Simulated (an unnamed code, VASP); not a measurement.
## In32O49 (start site: O_i (4-fold void)): VASP beside the unnamed code

Wanted: the spread between two codes on one cell, functional and k mesh. The cell is taken from a series of runs on this material, whose earlier steps may have relaxed, scaled, displaced or heated it; both programs get it as it stands.

Program: the unnamed code. Level of theory: plane waves, with VASP 6.6.1 beside it; r2SCAN. Results are calculated unless marked as measured.

## Step 1: The structure

The cell holds 81 atoms: 32 In and 49 O. Cell: a = 11.607 Å, b = 11.607 Å, c = 11.607 Å, α = 56.7°, β = 56.7°, γ = 56.7°. It derives from In2O3 (In2O3 (R-3c)). Nearest the centre at fractional (0.233, 0.310, 0.176): O81 at 1.03 Å, In3 at 1.86 Å, O33 at 1.96 Å, In1 at 2.25 Å, O37 at 2.26 Å, In12 at 2.55 Å, In6 at 2.64 Å, O38 at 2.80 Å. The cell carries charge −2.

Structure file:

```
In O
1.0
     5.50870    3.18045    9.70899
    -5.50870    3.18045    9.70899
     0.00000   -6.36089    9.70899
In O
32 49
Direct
  0.32292 0.31580 0.30186
  0.42529 0.42567 0.42536
  0.19202 0.17813 0.17322
  0.06844 0.07448 0.07410
  0.32396 0.31459 0.81960
  0.42259 0.43303 0.93801
  0.17942 0.18243 0.67377
  0.06947 0.07179 0.57271
  0.31942 0.81669 0.32931
  0.42711 0.92332 0.43592
  0.17771 0.69077 0.18200
  0.07181 0.57659 0.07599
  0.32127 0.82728 0.82694
  0.42364 0.95074 0.93686
  0.17691 0.67348 0.68655
  0.06960 0.57292 0.57290
  0.82346 0.32361 0.31889
  0.92636 0.42978 0.42871
  0.67810 0.17851 0.17816
  0.55450 0.07942 0.07450
  0.82026 0.32207 0.82270
  0.92627 0.42993 0.93054
  0.67476 0.17664 0.67604
  0.56885 0.07061 0.56189
  0.81632 0.82435 0.32211
  0.93022 0.93052 0.42826
  0.67709 0.67992 0.18082
  0.56713 0.57884 0.07021
  0.82020 0.82393 0.82284
  0.92309 0.93373 0.92903
  0.67693 0.67972 0.67970
  0.56962 0.56608 0.57913
  0.02033 0.37890 0.22623
  0.40193 0.12167 0.99243
  0.22574 0.01833 0.38037
  0.49474 0.10411 0.30071
  0.26765 0.51210 0.11894
  0.12448 0.27477 0.47320
  0.02138 0.37665 0.72731
  0.37199 0.23106 0.51383
  0.22653 0.03437 0.87302
  0.47893 0.13366 0.74056
  0.27329 0.47533 0.62641
  0.12118 0.27662 0.97902
  0.01285 0.88059 0.22824
  0.37458 0.73879 0.02154
  0.22273 0.52834 0.37732
  0.47640 0.62294 0.27629
  0.25179 0.95188 0.14852
  0.12130 0.77175 0.48461
  0.02381 0.87351 0.72861
  0.37326 0.72104 0.53159
  0.22635 0.51532 0.88354
  0.47324 0.62624 0.77727
  0.27016 0.97634 0.62968
  0.11932 0.78607 0.97495
  0.52003 0.37958 0.21827
  0.87326 0.22837 0.02426
  0.73368 0.02437 0.37206
  0.97770 0.12767 0.27453
  0.77030 0.48095 0.12423
  0.62725 0.27766 0.46657
  0.52019 0.36908 0.73730
  0.87198 0.22709 0.52612
  0.72621 0.02638 0.87375
  0.97624 0.12840 0.77167
  0.77200 0.47551 0.62742
  0.62533 0.27360 0.97602
  0.52080 0.87226 0.23429
  0.87460 0.72649 0.02552
  0.72274 0.52402 0.37911
  0.97091 0.62769 0.27773
  0.76884 0.97809 0.12497
  0.62523 0.76801 0.48086
  0.52383 0.87530 0.72428
  0.87327 0.72748 0.52514
  0.72515 0.52530 0.87597
  0.97452 0.62521 0.77711
  0.77564 0.97489 0.62493
  0.62209 0.77941 0.97786
  0.34458 0.26022 0.13094
```

## Step 2: VASP: single point, r2SCAN

With cell and atoms fixed, the geometry can't cause a difference; cores, projectors, grids and the points listed under the comparison can.

Lines of VASP's logs that name or quote its potential files are left out.

The input, INCAR:

```
SYSTEM = In32O49
PREC = Accurate
ENCUT = 580
EDIFF = 1E-06
NELM = 120
ISMEAR = -1
SIGMA = 0.01
LREAL = Auto
ALGO = Normal
METAGGA = R2SCAN
LASPH = .TRUE.
NELECT = 712
NBANDS = 412
LORBIT = 11
LWAVE = .FALSE.
LCHARG = .FALSE.
ISIF = 2
ISYM = 0
GGA_COMPAT = .FALSE.
EFERMI = MIDGAP
LMIXTAU = .TRUE.
```

The input, POSCAR:

```
In32O49
1.0
    5.5086954831      3.1804468533      9.7089934868
   -5.5086954831      3.1804468533      9.7089934868
    0.0000000000     -6.3608936068      9.7089935195
In O
32 49
Direct
    0.3229173885      0.3158018248      0.3018611587
    0.4252914145      0.4256707028      0.4253576698
    0.1920238995      0.1781339106      0.1732203670
    0.0684370156      0.0744816257      0.0740957866
    0.3239567838      0.3145935993      0.8196043899
    0.4225864633      0.4330341330      0.9380147939
    0.1794163652      0.1824268555      0.6737704746
    0.0694690743      0.0717933570      0.5727102739
    0.3194221278      0.8166932412      0.3293069381
    0.4271146154      0.9233190854      0.4359241667
    0.1777143914      0.6907720955      0.1819980798
    0.0718120468      0.5765863077      0.0759872510
    0.3212696220      0.8272848841      0.8269397896
    0.4236362243      0.9507442132      0.9368552416
    0.1769109802      0.6734786563      0.6865473518
    0.0696043709      0.5729217740      0.5728962699
    0.8234570943      0.3236133409      0.3188898973
    0.9263554195      0.4297763676      0.4287064779
    0.6781038498      0.1785074448      0.1781628194
    0.5544966199      0.0794174242      0.0744983099
    0.8202552970      0.3220707458      0.8226994537
    0.9262703651      0.4299304738      0.9305429330
    0.6747560815      0.1766364556      0.6760449939
    0.5688481718      0.0706134915      0.5618866772
    0.8163154442      0.8243527341      0.3221053680
    0.9302237266      0.9305227480      0.4282586673
    0.6770880431      0.6799204981      0.1808195215
    0.5671349139      0.5788377574      0.0702147111
    0.8201982746      0.8239255950      0.8228444281
    0.9230948123      0.9337299343      0.9290265440
    0.6769280683      0.6797189158      0.6796994909
    0.5696168495      0.5660807476      0.5791335873
    0.0203254649      0.3788951484      0.2262331973
    0.4019338670      0.1216662073      0.9924322834
    0.2257381644      0.0183317994      0.3803676325
    0.4947353080      0.1041120193      0.3007067559
    0.2676484469      0.5120961723      0.1189396029
    0.1244783301      0.2747703313      0.4732009083
    0.0213783439      0.3766545911      0.7273131026
    0.3719947256      0.2310594316      0.5138349784
    0.2265308108      0.0343714304      0.8730228313
    0.4789299277      0.1336603388      0.7405588910
    0.2732893921      0.4753275741      0.6264070832
    0.1211840821      0.2766196289      0.9790216781
    0.0128497081      0.8805860434      0.2282401582
    0.3745818445      0.7387938097      0.0215443543
    0.2227294672      0.5283388929      0.3773205335
    0.4763953101      0.6229362985      0.2762868784
    0.2517935922      0.9518825786      0.1485198967
    0.1213041175      0.7717527557      0.4846101294
    0.0238085080      0.8735130628      0.7286072146
    0.3732614330      0.7210380598      0.5315854221
    0.2263491080      0.5153171940      0.8835427907
    0.4732398675      0.6262397018      0.7772714939
    0.2701587599      0.9763371237      0.6296797238
    0.1193176419      0.7860697537      0.9749534343
    0.5200283846      0.3795844903      0.2182725710
    0.8732628771      0.2283670747      0.0242593660
    0.7336804271      0.0243696628      0.3720557783
    0.9776964962      0.1276709524      0.2745251199
    0.7703002288      0.4809491264      0.1242276369
    0.6272457411      0.2776642229      0.4665652661
    0.5201869506      0.3690843388      0.7372990765
    0.8719757120      0.2270939492      0.5261229306
    0.7262137960      0.0263838583      0.8737505773
    0.9762424111      0.1283952678      0.7716711185
    0.7719986662      0.4755066966      0.6274241280
    0.6253330140      0.2736037968      0.9760239332
    0.5207974426      0.8722588331      0.2342866268
    0.8745973955      0.7264917609      0.0255211769
    0.7227364582      0.5240241801      0.3791088832
    0.9709145185      0.6276929634      0.2777335656
    0.7688400197      0.9780944723      0.1249654669
    0.6252252676      0.7680121518      0.4808635041
    0.5238280565      0.8752964632      0.7242753169
    0.8732662453      0.7274827493      0.5251354430
    0.7251464433      0.5253008630      0.8759749727
    0.9745221915      0.6252061787      0.7771055605
    0.7756386990      0.9748889978      0.6249255953
    0.6220919064      0.7794070056      0.9778560380
    0.3445828835      0.2602231037      0.1309366174
```

The input, KPOINTS:

```
Points of the shifted mesh
8
Reciprocal
 0.2500000000  0.2500000000  0.2500000000 1
 0.2500000000  0.2500000000  0.7500000000 1
 0.2500000000  0.7500000000  0.2500000000 1
 0.2500000000  0.7500000000  0.7500000000 1
 0.7500000000  0.2500000000  0.2500000000 1
 0.7500000000  0.2500000000  0.7500000000 1
 0.7500000000  0.7500000000  0.2500000000 1
 0.7500000000  0.7500000000  0.7500000000 1
```

PAW data sets: In_d and O (PBE family, release 64).

Launch:

```bash
export OMP_NUM_THREADS=3
mpirun -np 1 vasp_std
```

Numbers of over 12 decimals in the logs are rounded to 6 here.

The log of the run:

```text
[banner, memory and clock lines left out]
running    1 mpi-ranks, on    1 nodes
[...]
Offloading initialized ...    1 GPUs detected
[...]
|                                                                             |
|               ----> ADVICE to this user running VASP <----                  |
|                                                                             |
|     You enforced a specific xc type in the INCAR file but a different       |
|     [... a line on the potential file left out ...]
|     I HOPE YOU KNOW WHAT YOU ARE DOING!                                     |
|                                                                             |

 LDA part: xc-table for (None), standard interpolation
 POSCAR, INCAR and KPOINTS ok, starting setup
[...]
entering main loop
       N       E                     dE             d eps       ncg     rms          rms(c)
DAV:   1     0.140785125605E+05    0.14079E+05   -0.31129E+05  6600   0.274E+03
DAV:   2     0.299820004621E+04   -0.11080E+05   -0.10734E+05  6592   0.850E+02
DAV:   3    -0.689249956560E+03   -0.36875E+04   -0.34890E+04  6600   0.388E+02
DAV:   4    -0.137246371336E+04   -0.68321E+03   -0.66606E+03  8968   0.161E+02
DAV:   5    -0.140505458503E+04   -0.32591E+02   -0.32198E+02  9072   0.390E+01BRMIX: very serious problems
 the old and the new charge density differ
 old charge density:   710.00000 new  712.00000
    0.721E+01
DAV:   6    -0.113923108653E+04    0.26582E+03   -0.25617E+02  9400   0.847E+01    0.497E+01
DAV:   7    -0.114494369472E+04   -0.57126E+01   -0.47936E+01  7624   0.137E+01    0.172E+01
DAV:   8    -0.114574590000E+04   -0.80221E+00   -0.34193E+00  9296   0.787E+00    0.675E+00
DAV:   9    -0.114595311525E+04   -0.20722E+00   -0.12207E+00 10184   0.327E+00    0.315E+00
[...]
DAV:  19    -0.114597213514E+04   -0.26769E-05   -0.32087E-06  5272   0.121E-02    0.125E-02
DAV:  20    -0.114597213757E+04   -0.24386E-05   -0.39922E-06  5368   0.640E-03    0.128E-02
DAV:  21    -0.114597213685E+04    0.72700E-06   -0.74625E-07  3632   0.439E-03
   1 F= -.11459721E+04 E0= -.11459721E+04  d E =0.000000E+00
```

OUTCAR, selected parts (step 2):

```text
  FREE ENERGIE OF THE ION-ELECTRON SYSTEM (eV)
  ---------------------------------------------------
  free  energy   TOTEN  =     -1145.9721368473 eV

  energy  without entropy=    -1145.9721368473  energy(sigma->0) =    -1145.97213685
```

The run ends at a pressure of 5.13 GPa, with forces up to 0.049 eV/Å.

## Step 3: unnamed code: single point, r2SCAN

The unnamed code runs on its PAW soft_1 files.

The same cell, functional, mesh and smearing now go to the unnamed code.

The input, input.yaml:

```yaml
crystal:
  checkpoint: "../qm2.relax.run"
  host: checkpoint
total_charge: -2
basis:
  ecutwfc: 500
  xc_grid: 2
hamiltonian:
  xc: r2scan
  pseudopotentials: { kind: paw, paw: { folder: soft_1 } }
kpoints:
  mp_grid: { grid: [2, 2, 2], shift: [0.5, 0.5, 0.5] }
scf:
  occupations: { method: fermi_dirac, width: 0.01 }
  max_iter: 100
output:
  forces: true
  eigenvalues: true
  charged_corrections:
    epsilon: [5.22, 5.22, 4.98]
    static_epsilon: [12.14, 12.14, 15.15]
    defect_position: [0.232823, 0.310221, 0.176441]
  eigenstates: { localisation: true }
  populations: true
checkpoint:
  read: "../qm2.relax.run"
  write: "../qm2.point.run"
  compress: false
  write_wavefunctions: false
  write_every: 100000
```

Launch:

```bash
dft run input.yaml --threads 10 --pin off --max-ram 37683MiB --backend cuda --events-out ev --progress --plain --runs-dir out
```

The log of the run:

```text
crystal.checkpoint: the structure is that of <dir>, a `relax` run, at its step 15: its result, under r2scan at a charge of -2 e; 81 atoms read, 0 with a starting moment; crystal.structure_sha256 for this input is
Engine: dft, x86_64-unknown-linux-gnu
Pseudopotentials: kind: paw
Pseudopotential: In, paw, valence charge 13, recommended cutoff 500 eV (meta_gga), soft_1/In.paw
Pseudopotential: O, paw, valence charge 6, recommended cutoff 500 eV (meta_gga), soft_1/O.paw
Functional definition: r2SCAN
  parameter k0 = 0.174
  parameter k1 = 0.065
  parameter a1 = 4.9479
  exchange = r2scan_x(k0 = k0, k1 = k1, a1 = a1)
  correlation = r2scan_c
device memory: the entry about to start is reckoned to put 17.1 GiB on a device that reports 78.6 GiB free
GPU FFT provider: cuFFT
GPU libraries: cuBLAS 13.8.2, cuFFT 12.4.0, cuSOLVER 12.3.4
Crystal: 81 atoms, lattice volume = 1020.616 Å³
Basis set: ecut = 500 eV, 25859 PW (Γ), exchange–correlation on 180×180×180 points (8 copies of the dense FFT grid, shifted against one another)
Bands: 437, of which v1, the nominal top of the filled ones, is band 356 counted from 1 (355 counted from 0)
Symmetry: 1 space group operations
Space group: P1 (ITA 1), of the structure as read, at distance tolerance 1.0e-4 Å
k-points: 4 of 8 (time reversal used)
Non-local potential: In, projectors of the file, l = 0: 2, l = 1: 2, l = 2: 2, l = 3: 1
Non-local potential: O, projectors of the file, l = 0: 2, l = 1: 2, l = 2: 1
PAW form: soft (Blöchl's): semilocal exchange-correlation on the pseudo side does not see the compensation charge
PAW frozen core: In, regenerated for the run's functional (the file was generated under x = pbe(κ = 0.804, μ = 0.219515), c = pbe(β = 0.066725))
PAW frozen core: O, regenerated for the run's functional (the file was generated under x = pbe(κ = 0.804, μ = 0.219515), c = pbe(β = 0.066725))
PAW one-centre angular grid: In, 590 points (default); XC on 160 Gauss nodes
PAW one-centre angular grid: O, 302 points (default); XC on 160 Gauss nodes
Initial density: read from a saved state, or passed on in memory by an earlier SCF of this step, an earlier step, the calling program or the single point that the run made first
Stability of the state it starts from, as read at its close in the unpolarized treatment: not read negative (Ritz values of 1 − χ₀K, real part plus size of imaginary part, from 1.0 to 1.8, by its mixing steps under no symmetry)
Initial wavefunctions: pseudopotential atomic-orbital guess — the wavefunctions supplied were not used: k-point sampling differs
GPU buffer pool allocated for 729000 grid points (all kernels)
GPU transforms: local potential and band sums: pruned to the plane-wave sphere, on 90×90×90
Functional: x = r2scan, c = r2scan; τ floored in thin density (d = 2e-4 eV/Å³)
iter 1 solved again at ethr=6.46e-7 eV; its pass at ethr=3.10e-3 eV (dr2=4.60e-3 eV) is discarded
SCF iter   1: F=—  HF=-207436.838744 eV  |F-HF|=—  |Δ(HF+E_count)|=         —  Δρ=8.15e-4  dr2=4.11e-3  dr2_τ=2.35e-4  ethr=6.46e-7  ⟨swp⟩=5.2  Hψ=12001  notcnv=0
preconditioner: auto → Resta (q_TF=auto, 2.569 Å⁻¹)  ε∞=4.2  [insulator: Δε(μ)=1.358 eV  Ē_g=17.291 eV  σ=0.010 eV  W_gap=1.00  n_scr=294 (ndim 8)  ℏωp=31.0 eV  f_vac=0.018  D(μ)=0.00/eV (n_scr^D=0)  ε∞_Penn≈4.2]
SCF iter   2: F=—  HF=-207436.838593 eV  |F-HF|=—  |Δ(HF+E_count)|=   1.51e-4  Δρ=3.83e-4  dr2=4.85e-4  dr2_τ=9.14e-5  ethr=5.78e-7  ⟨swp⟩=2.0  Hψ=2329  notcnv=0
SCF iter   3: F=—  HF=-207436.837211 eV  |F-HF|=—  |Δ(HF+E_count)|=   1.38e-3  Δρ=1.60e-4  dr2=1.15e-4  dr2_τ=7.34e-6  ethr=6.81e-8  ⟨swp⟩=2.0  Hψ=2984  notcnv=0
SCF iter   4: F=—  HF=-207436.840353 eV  |F-HF|=—  |Δ(HF+E_count)|=   3.14e-3  Δρ=3.20e-5  dr2=8.38e-6  dr2_τ=1.16e-6  ethr=1.61e-8  ⟨swp⟩=2.0  Hψ=2984  notcnv=0
SCF iter   5: F=—  HF=-207436.840353 eV  |F-HF|=—  |Δ(HF+E_count)|=   6.26e-7  Δρ=1.22e-5  dr2=1.09e-6  dr2_τ=9.49e-8  ethr=1.18e-9  ⟨swp⟩=2.0  Hψ=2998  notcnv=0
SCF iter   6: F=—  HF=-207436.840353 eV  |F-HF|=—  |Δ(HF+E_count)|=   3.74e-7  Δρ=3.61e-6  dr2=1.19e-7  dr2_τ=1.08e-8  ethr=1.53e-10  ⟨swp⟩=2.0  Hψ=2983  notcnv=0
SCF iter   7: F=-207436.840353 eV  HF=-207436.840353 eV  |F-HF|=8.06e-9  |Δ(HF+E_count)|=   6.55e-9  Δρ=1.36e-6  dr2=1.64e-8  dr2_τ=1.88e-9  ethr=1.40e-11  ⟨swp⟩=5.0  Hψ=5354  notcnv=0
SCF 1 converged in 7 iterations: F = -207436.840353 eV  dr2 = 1.64e-8
  greatest PAW one-centre occupation: 0.990 electrons in one spin orbital (limit 2), on the In atom at site 3 (counted from 0), in its partial waves of l = 2
SCF converged after 7 iterations
Free energy (F): -207436.840353 eV
Harris-Foulkes:  -207436.840353 eV  (|F-HF|=8.06e-9)
Internal energy: -207436.840353 eV  (E = F + TS)
E sigma→0 (E₀):  -207436.840353 eV
Fermi energy:    10.185750 eV
--- Per-component energies (eV) ---
  E_band       = -132.166378
  E_kinetic    = 15409.344887
[...]
k-point 3: bands = [... 352 lower, 8.7454, 9.1446, 9.1945, 9.5067, 11.8684, 12.4409, 12.9114, 13.4579, ... 77 higher]
--- Löwdin populations: 81 sites ---
  site symbol       q [e]
     0     In     11.7576
     1     In     11.7643
     2     In     11.7662
     3     In     11.7611
     4      O      6.7956
     5      O      6.7844
     6      O      6.7935
     7      O      6.7996
     8      O      6.7889
     9      O      6.7910
    10     In     11.7746
    11     In     11.7746
    12     In     11.7615
    13     In     11.7603
    14      O      6.7972
    15      O      6.7885
    16      O      6.7934
    17      O      6.7889
    18      O      6.7973
    19      O      6.7913
    20     In     11.7624
    21     In     11.7624
    22     In     11.7579
    23     In     11.7623
[...]
73     In     11.7591
    74      O      6.7981
    75      O      6.8007
    76      O      6.7972
    77      O      6.7953
    78      O      6.7995
    79      O      6.7910
    80      O      6.7845
  spilling = 0.003769 (of n_electrons = 712.000000)
```

Wall time 7.8 s (1 × NVIDIA H100 80GB HBM3 with 10 threads of AMD EPYC 7R13 (Zen 3), shared host); peak memory 2.7 GiB.

## Step 4: Side by side

Known differences besides the potentials themselves: VASP keeps PBE cores, the unnamed code makes them for the functional; the cutoff is 500 eV in the unnamed code and 580 eV in VASP (PREC = Accurate, projectors in real space). Total energies have different zeros and are not compared.

Both answers:

```tsv
quantity	unnamed code	VASP	difference
gap on the k mesh (eV)	1.349	1.335	+0.014
```

The largest component of a force difference here is 36 meV/Å. A gap on the mesh is an upper bound, since the band edges may lie between its points. The cell carries a charge of -2 e against a uniform background, so its pressure also hangs on how the neutralising background is counted, and in a defect's cell a gap may be the spacing between its levels.

## Step 5: Summary of results

* difference in gap on the k mesh (single point, r2SCAN): 0.014 eV
* r.m.s. force difference (single point, r2SCAN): 10 meV/Å

**Reading.** The r.m.s. force difference is 10 meV/Å (single point, r2SCAN), within the 12 meV/Å picked in this series as the mark of a large difference. Such differences can come from data sets, numerical settings and the points named under the comparisons, not from the functional's error against experiment.

[Lines on the potential files, build, host, timing and source positions are cut from VASP's logs without a mark.]

[Logs are printed without paths, hosts, clocks, repeated set-up lines and the standing remarks that a program may print on its own settings, such as how far it seeks lower states.]

[Hosts, paths, dates, database ids (printed as entryN), source tags and the programs' standing remarks are cut or masked in the printed files.]

[VASP runs that did not converge can be left out without a line of their own.]
